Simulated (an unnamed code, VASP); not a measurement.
# Cross-check of Ca7Al14Si23O74 (glassy 62SiO2-19Al2O3-19CaO (mol %)) between VASP and the unnamed code

One calculation is typed for both programs; each brings its own data sets. How far apart do they land? Of the first pair: The structure shown is the start of the unnamed-code relaxation below; VASP solves that cell, so the two are compared at the walk's first step.

Main program and level: unnamed code; plane waves, with VASP 6.6.1 beside it; PBEsol.

## (1) Set-up

The cell holds 118 atoms: 23 Si, 14 Al, 7 Ca and 74 O. Cell: a = 11.518 Å, b = 11.518 Å, c = 11.518 Å, α = 90.0°, β = 90.0°, γ = 90.0°. As first built, before any earlier steps moved the atoms or strained the cell (in the runner's words): 118 atoms (23 Si, 14 Al, 7 Ca, 74 O) placed at random at 2.57 g/cm^3, melted at 4000 K for 10 ps at fixed volume with the Morse and Coulomb pair potential with partial charges (Pedone, Malavasi, Menziani, Cormack and Segre, J. Phys. Chem. B 110, 11780 (2006)). Quenched from 4000 K to 300 K at 50 K/ps and fixed volume, held 10 ps at zero pressure, then minimised at fixed cell.

## (2) the unnamed code: relaxation, PBEsol

The unnamed code runs on its default PAW (the set named soft_2) files.

The two programs are compared at the cell with which this relaxation starts, whose forces are those of its first step.

input.yaml

```yaml
crystal:
  lattice:
    - [11.51802, 0.0, 0.0]
    - [0.0, 11.51802, 0.0]
    - [0.0, 0.0, 11.51802]
  atoms:
    - { symbol: Si, position: [0.04521, 0.31627, 0.94922] }
    - { symbol: Si, position: [0.67495, 0.69726, 0.1564] }
    - { symbol: Si, position: [0.60468, 0.97921, 0.66342] }
    - { symbol: Si, position: [0.29856, 0.23273, 0.94826] }
    - { symbol: Si, position: [0.34816, 0.63826, 0.38737] }
    - { symbol: Si, position: [0.7082, 0.61891, 0.51779] }
    - { symbol: Si, position: [0.77509, 0.70083, 0.91537] }
    - { symbol: Si, position: [0.18561, 0.02359, 0.32002] }
    - { symbol: Si, position: [0.66885, 0.06972, 0.03165] }
    - { symbol: Si, position: [0.45239, 0.30539, 0.62186] }
    - { symbol: Si, position: [0.51191, 0.25911, 0.3545] }
    - { symbol: Si, position: [0.76844, 0.83138, 0.3679] }
    - { symbol: Si, position: [0.57395, 0.5048, 0.31956] }
    - { symbol: Si, position: [0.58911, 0.71669, 0.73104] }
    - { symbol: Si, position: [0.96276, 0.37794, 0.2104] }
    - { symbol: Si, position: [0.46532, 0.44954, 0.92646] }
    - { symbol: Si, position: [0.16648, 0.50752, 0.25411] }
    - { symbol: Si, position: [0.11506, 0.6877, 0.06882] }
    - { symbol: Si, position: [0.10681, 0.69875, 0.6954] }
    - { symbol: Si, position: [0.40657, 0.89404, 0.28822] }
    - { symbol: Si, position: [0.98187, 0.88335, 0.86685] }
    - { symbol: Si, position: [0.60605, 0.01904, 0.40954] }
    - { symbol: Si, position: [0.82987, 0.19646, 0.86443] }
    - { symbol: Al, position: [0.10498, 0.90712, 0.55811] }
    - { symbol: Al, position: [0.7261, 0.44916, 0.81596] }
    - { symbol: Al, position: [0.03397, 0.24022, 0.45559] }
    - { symbol: Al, position: [0.94246, 0.97966, 0.40991] }
    - { symbol: Al, position: [0.51409, 0.86935, 0.04786] }
    - { symbol: Al, position: [0.3663, 0.57744, 0.66008] }
    - { symbol: Al, position: [0.01474, 0.91422, 0.15361] }
[... 82 atom lines left out ...]
    - { symbol: O, position: [0.35968, 0.2054, 0.6525] }
    - { symbol: O, position: [0.22533, 0.62625, 0.71234] }
    - { symbol: O, position: [0.65358, 0.7258, 0.85438] }
    - { symbol: O, position: [0.73996, 0.99888, 0.65448] }
    - { symbol: O, position: [0.50816, 0.4549, 0.05947] }
    - { symbol: O, position: [0.6186, 0.53709, 0.4489] }
kpoints:
  mp_grid: { grid: [1, 1, 1] }
hamiltonian:
  xc: pbesol
scf:
  occupations: { method: gaussian, width: 0.05 }
output:
  forces: true
relax:
  f_tol: 0.05
  max_steps: 150
  cell: {}
```

Command:

```bash
> dft run input.yaml --threads 4 --pin off --max-ram 8192MiB --backend cpu --events-out ev --progress --plain --runs-dir out
```

Numbers of over 12 decimals in the logs are rounded to 6 here.

Log:

```text
Engine: dft, x86_64-unknown-linux-gnu
Pseudopotentials: kind: paw
Pseudopotential: Si, paw, valence charge 4, recommended cutoff 420 eV (normal), Si.paw
Pseudopotential: Al, paw, valence charge 3, recommended cutoff 420 eV (normal), Al.paw
Pseudopotential: Ca, paw, valence charge 10, recommended cutoff 420 eV (normal), Ca.paw
Pseudopotential: O, paw, valence charge 6, recommended cutoff 420 eV (normal), O.paw
Functional definition: PBEsol
  exchange = pbesol_x
  correlation = pbesol_c
Crystal: 118 atoms, lattice volume = 1528.036 Å³
Basis set: ecut = 420 eV, 29855 PW (Γ), exchange–correlation on 160×160×160 points (8 copies of the dense FFT grid, shifted against one another)
Bands: 442, of which v1, the nominal top of the filled ones, is band 324 counted from 1 (323 counted from 0)
Symmetry: 1 space group operations
Space group: P1 (ITA 1), of the structure as read, at distance tolerance 1.2e-4 Å
k-points: 1
Non-local potential: Si, projectors of the file, l = 0: 2, l = 1: 2, l = 2: 2
Non-local potential: Al, projectors of the file, l = 0: 2, l = 1: 2, l = 2: 1
Non-local potential: Ca, projectors of the file, l = 0: 3, l = 1: 2, l = 2: 2
Non-local potential: O, projectors of the file, l = 0: 2, l = 1: 2, l = 2: 1
PAW form: soft (Blöchl's): semilocal exchange-correlation on the pseudo side does not see the compensation charge
PAW frozen core: Si, regenerated for the run's functional, and the local potential with it (the file was generated under x = pbe(κ = 0.804, μ = 0.219515), c = pbe(β = 0.066725))
PAW frozen core: Al, regenerated for the run's functional, and the local potential with it (the file was generated under x = pbe(κ = 0.804, μ = 0.219515), c = pbe(β = 0.066725))
PAW frozen core: Ca, regenerated for the run's functional, and the local potential with it (the file was generated under x = pbe(κ = 0.804, μ = 0.219515), c = pbe(β = 0.066725))
PAW frozen core: O, regenerated for the run's functional, and the local potential with it (the file was generated under x = pbe(κ = 0.804, μ = 0.219515), c = pbe(β = 0.066725))
PAW one-centre angular grid: Si, 110 points (default); XC on 64 Gauss nodes
PAW one-centre angular grid: Al, 110 points (default); XC on 64 Gauss nodes
PAW one-centre angular grid: Ca, 110 points (default); XC on 64 Gauss nodes
PAW one-centre angular grid: O, 110 points (default); XC on 64 Gauss nodes
Initial density: superposition of atomic densities (neutral atoms: chi_scale 0, normalization atom), corrected by the library's trained network
Initial wavefunctions: pseudopotential atomic-orbital guess
Functional: x = pbesol(κ = 0.804, μ = 0.123457), c = pbesol(β = 0.046)
SCF iter   1: F=—  HF=-75841.478324 eV  |F-HF|=—  |Δ(HF+E_count)|=         —  Δρ=1.17e-2  dr2=1.67e0  ethr=1.77e-3  ⟨swp⟩=7.0  Hψ=2261  notcnv=0  defer=99
preconditioner: auto → Resta (q_TF=auto, 2.365 Å⁻¹)  ε∞=3.3  [insulator: Δε(μ)=3.386 eV  Ē_g=15.747 eV  σ=0.050 eV  W_gap=1.00  n_scr=340 (ndim 8)  ℏωp=23.9 eV  f_vac=0.119  D(μ)=0.00/eV (n_scr^D=0)  ε∞_Penn≈3.3]
SCF iter   2: F=—  HF=-75841.010204 eV  |F-HF|=—  |Δ(HF+E_count)|=   4.68e-1  Δρ=1.95e-3  dr2=4.42e-2  ethr=2.57e-4  ⟨swp⟩=2.0  Hψ=737  notcnv=0  defer=112
SCF iter   3: F=—  HF=-75841.008981 eV  |F-HF|=—  |Δ(HF+E_count)|=   1.22e-3  Δρ=8.86e-4  dr2=1.43e-2  ethr=6.83e-6  ⟨swp⟩=2.0  Hψ=559  notcnv=0  defer=112
SCF iter   4: F=—  HF=-75841.010717 eV  |F-HF|=—  |Δ(HF+E_count)|=   1.74e-3  Δρ=6.59e-4  dr2=6.36e-3  ethr=2.20e-6  ⟨swp⟩=2.0  Hψ=562  notcnv=0  defer=112
SCF iter   5: F=—  HF=-75841.009904 eV  |F-HF|=—  |Δ(HF+E_count)|=   8.13e-4  Δρ=1.14e-4  dr2=3.30e-4  ethr=9.81e-7  ⟨swp⟩=2.0  Hψ=562  notcnv=0  defer=112
SCF iter   6: F=—  HF=-75841.010039 eV  |F-HF|=—  |Δ(HF+E_count)|=   1.35e-4  Δρ=6.54e-5  dr2=6.10e-5  ethr=5.09e-8  ⟨swp⟩=2.0  Hψ=641  notcnv=0  defer=112
SCF iter   7: F=—  HF=-75841.009733 eV  |F-HF|=—  |Δ(HF+E_count)|=   3.05e-4  Δρ=1.75e-5  dr2=5.42e-6  ethr=9.41e-9  ⟨swp⟩=2.0  Hψ=693  notcnv=0  defer=112
SCF iter   8: F=—  HF=-75841.009740 eV  |F-HF|=—  |Δ(HF+E_count)|=   6.49e-6  Δρ=6.47e-6  dr2=7.36e-7  ethr=8.36e-10  ⟨swp⟩=2.0  Hψ=560  notcnv=0  defer=112
SCF iter   9: F=—  HF=-75841.009741 eV  |F-HF|=—  |Δ(HF+E_count)|=   9.19e-7  Δρ=4.37e-6  dr2=2.54e-7  ethr=1.54e-11  ⟨swp⟩=4.0  Hψ=1393  notcnv=0
SCF iter  10: F=-75841.009741 eV  HF=-75841.009741 eV  |F-HF|=2.29e-8  |Δ(HF+E_count)|=   8.04e-8  Δρ=1.07e-6  dr2=2.08e-8  ethr=1.54e-11  ⟨swp⟩=4.0  Hψ=1310  notcnv=0
SCF 1 converged in 10 iterations: F = -75841.009741 eV  dr2 = 2.08e-8
  greatest PAW one-centre occupation: 0.996 electrons in one spin orbital (limit 2), on the Ca atom at site 41 (counted from 0), in its partial waves of l = 0
[...]
- { symbol: Si, position: [0.770637, 0.827231, 0.365800] }
    - { symbol: Si, position: [0.566057, 0.506525, 0.319076] }
    - { symbol: Si, position: [0.587939, 0.717055, 0.721965] }
    - { symbol: Si, position: [0.964595, 0.384591, 0.202098] }
    - { symbol: Si, position: [0.465132, 0.451919, 0.938242] }
    - { symbol: Si, position: [0.167408, 0.510352, 0.250914] }
    - { symbol: Si, position: [0.127002, 0.687848, 0.071436] }
    - { symbol: Si, position: [0.111500, 0.700468, 0.700275] }
    - { symbol: Si, position: [0.403127, 0.897672, 0.296847] }
    - { symbol: Si, position: [0.989187, 0.874154, 0.879099] }
    - { symbol: Si, position: [0.607575, 0.018097, 0.413561] }
    - { symbol: Si, position: [0.821122, 0.195637, 0.866733] }
    - { symbol: Al, position: [0.098512, 0.917504, 0.568388] }
    - { symbol: Al, position: [0.722509, 0.441754, 0.814978] }
    - { symbol: Al, position: [0.046953, 0.246498, 0.437691] }
    - { symbol: Al, position: [0.945083, 0.983978, 0.406556] }
    - { symbol: Al, position: [0.517196, 0.887014, 0.063495] }
    - { symbol: Al, position: [0.369147, 0.578529, 0.646059] }
    - { symbol: Al, position: [0.020863, 0.907726, 0.159077] }
    - { symbol: Al, position: [0.243764, 0.130566, 0.613194] }
    - { symbol: Al, position: [0.267209, 0.243479, 0.231588] }
    - { symbol: Al, position: [0.867365, 0.013154, 0.686010] }
    - { symbol: Al, position: [0.464814, 0.049149, 0.886706] }
    - { symbol: Al, position: [0.856309, 0.415139, 0.536785] }
    - { symbol: Al, position: [0.974517, 0.561645, 0.857594] }
    - { symbol: Al, position: [0.721479, 0.268305, 0.627775] }
    - { symbol: Ca, position: [0.817917, 0.194184, 0.300393] }
    - { symbol: Ca, position: [0.00241477, 0.653934, 0.417597] }
    - { symbol: Ca, position: [0.671030, 0.354478, 0.093343] }
    - { symbol: Ca, position: [0.391529, 0.614711, 0.113085] }
    - { symbol: Ca, position: [0.335327, 0.733243, 0.863456] }
    - { symbol: Ca, position: [0.123363, 0.394870, 0.671689] }
    - { symbol: Ca, position: [0.253961, 0.969798, 0.031747] }
    - { symbol: O, position: [0.430252, 0.549445, 0.308074] }
    - { symbol: O, position: [0.144792, 0.227353, 0.561734] }
    - { symbol: O, position: [0.574073, 0.033218, 0.547067] }
    - { symbol: O, position: [0.029649, 0.362515, 0.073964] }
    - { symbol: O, position: [0.037204, 0.918391, 1.004346] }
    - { symbol: O, position: [0.904769, 0.817999, 0.398135] }
    - { symbol: O, position: [0.405070, 0.928419, 0.162904] }
    - { symbol: O, position: [0.025942, 0.509253, 0.260753] }
    - { symbol: O, position: [0.828665, 0.390238, 0.193995] }
    - { symbol: O, position: [0.321806, 0.104874, 0.892056] }
    - { symbol: O, position: [0.376853, 0.561914, 0.928684] }
    - { symbol: O, position: [0.954554, 0.204704, 0.910931] }
    - { symbol: O, position: [0.018186, 0.596378, 0.716216] }
    - { symbol: O, position: [0.813328, 0.168319, 0.720539] }
    - { symbol: O, position: [0.694490, 0.747488, 0.450422] }
    - { symbol: O, position: [0.198424, 0.577428, 0.134458] }
    - { symbol: O, position: [0.655238, 0.943956, 0.066420] }
    - { symbol: O, position: [0.049809, 0.626793, 0.970166] }
    - { symbol: O, position: [0.758456, 0.087493, 0.925090] }
    - { symbol: O, position: [0.787733, 0.405592, 0.679810] }
    - { symbol: O, position: [1.001238, 0.288797, 0.292670] }
    - { symbol: O, position: [0.714752, 0.170774, 0.136635] }
    - { symbol: O, position: [0.540121, 0.122954, 0.997370] }
    - { symbol: O, position: [0.459443, 0.305062, 0.470459] }
[...]
- { symbol: O, position: [0.208518, 0.599244, 0.361231] }
    - { symbol: O, position: [0.408651, 0.211520, 0.265183] }
    - { symbol: O, position: [0.369356, 0.196828, 0.649636] }
    - { symbol: O, position: [0.237180, 0.635467, 0.710051] }
    - { symbol: O, position: [0.653788, 0.738640, 0.846367] }
    - { symbol: O, position: [0.739118, 0.941497, 0.670513] }
    - { symbol: O, position: [0.506214, 0.457207, 0.071925] }
    - { symbol: O, position: [0.607202, 0.535510, 0.450199] }
```

The job ended after 3.1 min (4 threads of Intel Xeon Platinum 8375C at 2.90GHz (Ice Lake), shared host; peak memory 2.4 GiB).

## (3) VASP: single point, PBEsol, start cell, pair 1

The same cell, functional, mesh and smearing now go to VASP, with its own data sets.

Lines of VASP's logs that name or quote its potential files are left out.

INCAR

```
SYSTEM = Ca7Al14Si23O74
PREC = Accurate
ENCUT = 520
EDIFF = 1E-06
NELM = 120
ISMEAR = 0
SIGMA = 0.05
LREAL = Auto
ALGO = Normal
GGA = PS
NBANDS = 416
LORBIT = 11
LWAVE = .FALSE.
LCHARG = .FALSE.
ISIF = 2
LASPH = .TRUE.
GGA_COMPAT = .FALSE.
EFERMI = MIDGAP
NCORE = 4
```

POSCAR

```
Ca7Al14Si23O74
1.0
   11.5180200000      0.0000000000      0.0000000000
    0.0000000000     11.5180200000      0.0000000000
    0.0000000000      0.0000000000     11.5180200000
Si Al Ca O
23 14 7 74
Direct
    0.0452074228      0.3162696366      0.9492169661
    0.6749510767      0.6972639395      0.1563984088
    0.6046785819      0.9792134412      0.6634213172
    0.2985582591      0.2327309729      0.9482619409
    0.3481587981      0.6382607427      0.3873669259
    0.7082033197      0.6189084582      0.5177886477
    0.7750898158      0.7008322611      0.9153656618
    0.1856134995      0.0235891238      0.3200202813
    0.6688475971      0.0697168437      0.0316460642
    0.4523867818      0.3053910308      0.6218603545
    0.5119109014      0.2591070340      0.3544966930
    0.7684393672      0.8313842136      0.3679017748
    0.5739528148      0.5048003042      0.3195601327
    0.5891116702      0.7166856804      0.7310371053
    0.9627609607      0.3779382220      0.2104007460
    0.4653230330      0.4495390701      0.9264613189
    0.1664782662      0.5075177852      0.2541061745
    0.1150631793      0.6876963228      0.0688225928
    0.1068065518      0.6987485696      0.6953972992
    0.4065716156      0.8940425525      0.2882179402
    0.9818701478      0.8833462696      0.8668503788
    0.6060503455      0.0190397308      0.4095408759
    0.8298735373      0.1964573772      0.8644280875
    0.1049833218      0.9071177164      0.5581080776
    0.7260970201      0.4491570600      0.8159562147
    0.0339728530      0.2402235801      0.4555904574
    0.9424623329      0.9796562256      0.4099142040
    0.5140900953      0.8693508086      0.0478641294
    0.3663042780      0.5774429980      0.6600787288
    0.0147421171      0.9142196315      0.1536114714
[... 82 atom lines left out ...]
    0.3596798755      0.2053998864      0.6524993011
    0.2253338681      0.6262534706      0.7123359744
    0.6535758750      0.7258018305      0.8543829582
    0.7399622505      0.9988782794      0.6544788080
    0.5081602567      0.4548958936      0.0594720273
    0.6185959045      0.5370888399      0.4488965985
```

KPOINTS

```
Automatic mesh
0
Gamma
1 1 1
0 0 0
```

The projector-augmented-wave data sets are Si, Al, Ca_sv and O (PBE family, release 64).

Command:

```bash
> mpirun -np 16 vasp_gam
```

Log:

```text
[banner, memory and clock lines left out]
running   16 mpi-ranks, on    1 nodes
[...]
|                                                                             |
|               ----> ADVICE to this user running VASP <----                  |
|                                                                             |
|     You enforced a specific xc type in the INCAR file but a different       |
|     [... a line on the potential file left out ...]
|     I HOPE YOU KNOW WHAT YOU ARE DOING!                                     |
|                                                                             |

 LDA part: xc-table for (Slater+PW92), standard interpolation
 POSCAR, INCAR and KPOINTS ok, starting setup
[...]
entering main loop
       N       E                     dE             d eps       ncg     rms          rms(c)
DAV:   1     0.664312446572E+04    0.66431E+04   -0.38009E+05   832   0.155E+03
DAV:   2    -0.386596985477E+03   -0.70297E+04   -0.67700E+04  1024   0.405E+02
DAV:   3    -0.102304828975E+04   -0.63645E+03   -0.63195E+03   984   0.133E+02
DAV:   4    -0.104480783199E+04   -0.21760E+02   -0.21672E+02  1040   0.226E+01
[...]
DAV:  17    -0.922529598194E+03   -0.28413E-05   -0.14740E-04  1016   0.253E-02    0.174E-02
DAV:  18    -0.922529599065E+03   -0.87051E-06   -0.20383E-05  1000   0.807E-03    0.128E-02
DAV:  19    -0.922529599661E+03   -0.59615E-06   -0.59422E-06   912   0.663E-03
   1 F= -.92252960E+03 E0= -.92252960E+03  d E =0.000000E+00
```

Parts of OUTCAR (step 3):

```text
  Total       58.0600354     50.0925908     45.9183889      2.7132298    -12.2322827      5.3693523
  in kB       60.8771614     52.5231291     48.1463911      2.8448782    -12.8258042      5.6298782
  external PRESSURE =      53.8488939 kB  Pullay stress =       0.0000000 kB

 POSITION                                       TOTAL-FORCE (eV/Angst)
 -----------------------------------------------------------------------------------
      0.52070      3.64280     10.93310        -0.542123      0.538600      1.243133
      7.77410      8.03110      1.80140        -1.647690      0.597741      0.597863
      6.96470     11.27860      7.64130         1.053643     -0.312233     -0.216074
      3.43880      2.68060     10.92210         0.369378      1.065776      1.427155
      4.01010      7.35150      4.46170         0.831020     -0.155599     -1.247693
      8.15710      7.12860      5.96390        -0.311139      0.875409     -1.438660
      8.92750      8.07220     10.54320         0.334201      0.353540     -0.994114
[...]
6.65080      4.25650      3.43520         1.451607     -0.765037     -1.362394
      4.58220      3.73430     10.52970         0.061081     -0.557565     -0.857465
      0.14090      4.83240      9.92450         0.486712     -0.236994     -1.291014
      2.55340      8.77070      0.24900         2.199676      0.958446     -1.108808
      1.25430      8.70850      6.56790        -0.143423     -0.343962     -2.135039
      9.61290      6.49120      5.70400         1.520978      0.603948     -0.324286
[...]
-----------------------------------------------------------------------------------
    total drift:                                0.016516      0.000123     -0.018498

  FREE ENERGIE OF THE ION-ELECTRON SYSTEM (eV)
  ---------------------------------------------------
  free  energy   TOTEN  =      -922.5295996609 eV

  energy  without entropy=     -922.5295996609  energy(sigma->0) =     -922.52959966

[... 3 further parts left out ...]
[key lines of the parts left out:]
E-fermi :   4.1854
```

The run ends at a pressure of 5.38 GPa, with forces up to 3.4 eV/Å.

## (4) Differences

Known differences besides the potentials themselves: the cutoff is 420 eV in the unnamed code and 520 eV in VASP (PREC = Accurate, projectors in real space); the unnamed code makes its cores anew for this functional, VASP keeps those of its PBE data sets. Total energies have different zeros and are not compared.

Forces on 8 of the 118 atoms, those with the largest forces and the largest differences (eV/Å; atoms numbered as in POSCAR):

| atom | unnamed code x, y, z | VASP x, y, z |
| --- | --- | --- |
| Si11 | -1.792, 0.051, 2.020 | -1.708, 0.057, 2.020 |
| Si13 | -0.769, 2.472, 1.729 | -0.780, 2.448, 1.700 |
| O50 | 2.217, -0.433, 0.523 | 2.350, -0.424, 0.549 |
| O53 | -3.195, -0.022, -0.293 | -3.344, -0.002, -0.321 |
| O55 | -1.243, 2.220, -0.504 | -1.338, 2.296, -0.534 |
| O65 | 0.333, -1.269, 1.085 | 0.388, -1.331, 1.189 |
| O66 | 0.757, 1.916, 2.269 | 0.801, 1.966, 2.373 |
| O72 | 2.121, 0.904, -1.091 | 2.200, 0.958, -1.109 |

The forces differ by 40 meV/Å r.m.s., which is 4.6 % of the r.m.s. force of 0.863 eV/Å (both taken over all components).

## (5) the unnamed code: relaxation, PBEsol

This run makes the geometry at which the two programs are then compared. The cell compared in this pair holds 1533.90 Å³, against 1528.04 Å³ for the pair before.

The structure compared here is the end of the unnamed-code relaxation.

This is the run of step 2 again, met here at its other cell.

[end of part 1 of 2]

[Lines on the potential files, build, host, timing and source positions are cut from VASP's logs without a mark.]

[Logs are printed without paths, hosts, clocks, repeated set-up lines and the standing remarks that a program may print on its own settings, such as how far it seeks lower states.]

[Hosts, paths, dates, database ids (printed as entryN), source tags and the programs' standing remarks are cut or masked in the printed files.]

[VASP runs that did not converge can be left out without a line of their own.]
